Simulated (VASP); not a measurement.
A run of VASP 6.6.1 is set up as follows.

The input INCAR:

```
SYSTEM = Sr2NO2
PREC = Accurate
ENCUT = 520
EDIFF = 1E-6
ISMEAR = 1
SIGMA = 0.1
LREAL = .FALSE.
LASPH = .TRUE.
NELM = 100
ALGO = Normal
ISIF = 2
LWAVE = .FALSE.
LCHARG = .FALSE.
LDIPOL = .TRUE.
IDIPOL = 3
DIPOL = 0.5 0.5 0.475
GGA = PE
IVDW = 12
NBANDS = 26
```

The input KPOINTS:

```
regular mesh
0
G
  4 4 1
  0 0 0
```

The input POSCAR:

```
Sr2NO2
1.0
    3.6292962651      0.0000000000      0.0000000000
    0.0000000000      3.6292962651      0.0000000000
    0.0000000000      0.0000000000     19.5663000000
Sr O N
2 2 1
Direct
    0.5000000000      0.5000000000      0.3705350526
    1.0000000000      1.0000000000      0.5016942396
    0.0000000000      0.0000000000      0.3705350526
    0.5000000000      0.5000000000      0.5016942396
    1.0000000000      1.0000000000      0.6294649474
```

Potentials or basis: VASP PAW PBE potentials, release 64 (Sr_sv, O, N).

The run is started by

```bash
$ cat potpaw_PBE.64/Sr_sv/POTCAR potpaw_PBE.64/O/POTCAR potpaw_PBE.64/N/POTCAR > POTCAR
$ mpirun -np 1 vasp_std > vasp.out
```

**Question.** Predict the dispersion energy per atom.

**Answer.** -0.127 eV.

**Question.** Predict the band gap on the k mesh.

**Answer.** None (metal or under the smearing width).

**Question.** What does it give for the largest force?

**Answer.** 1.304 eV/Å.

Forces on the atoms (eV/Å):
```
Sr   0.000  0.000  0.007
Sr   0.000  0.000  0.716
O    0.000  0.000  0.140
O    0.000  0.000 -1.304
N    0.000  0.000  0.441
```

Caveat: the k mesh is coarse (spacing up to 0.43 Å⁻¹), so the values aren't converged; an odd number of electrons without spin polarisation forces a metal; a magnetic or distorted state may lie lower.

Cost: the PBE+D3(BJ) single point behind this (5 atoms in its input) took 1.8 min of wall time on one MPI rank of Intel Xeon Platinum 8259CL (Skylake/Cascade Lake). The host was shared, so the time is rough.
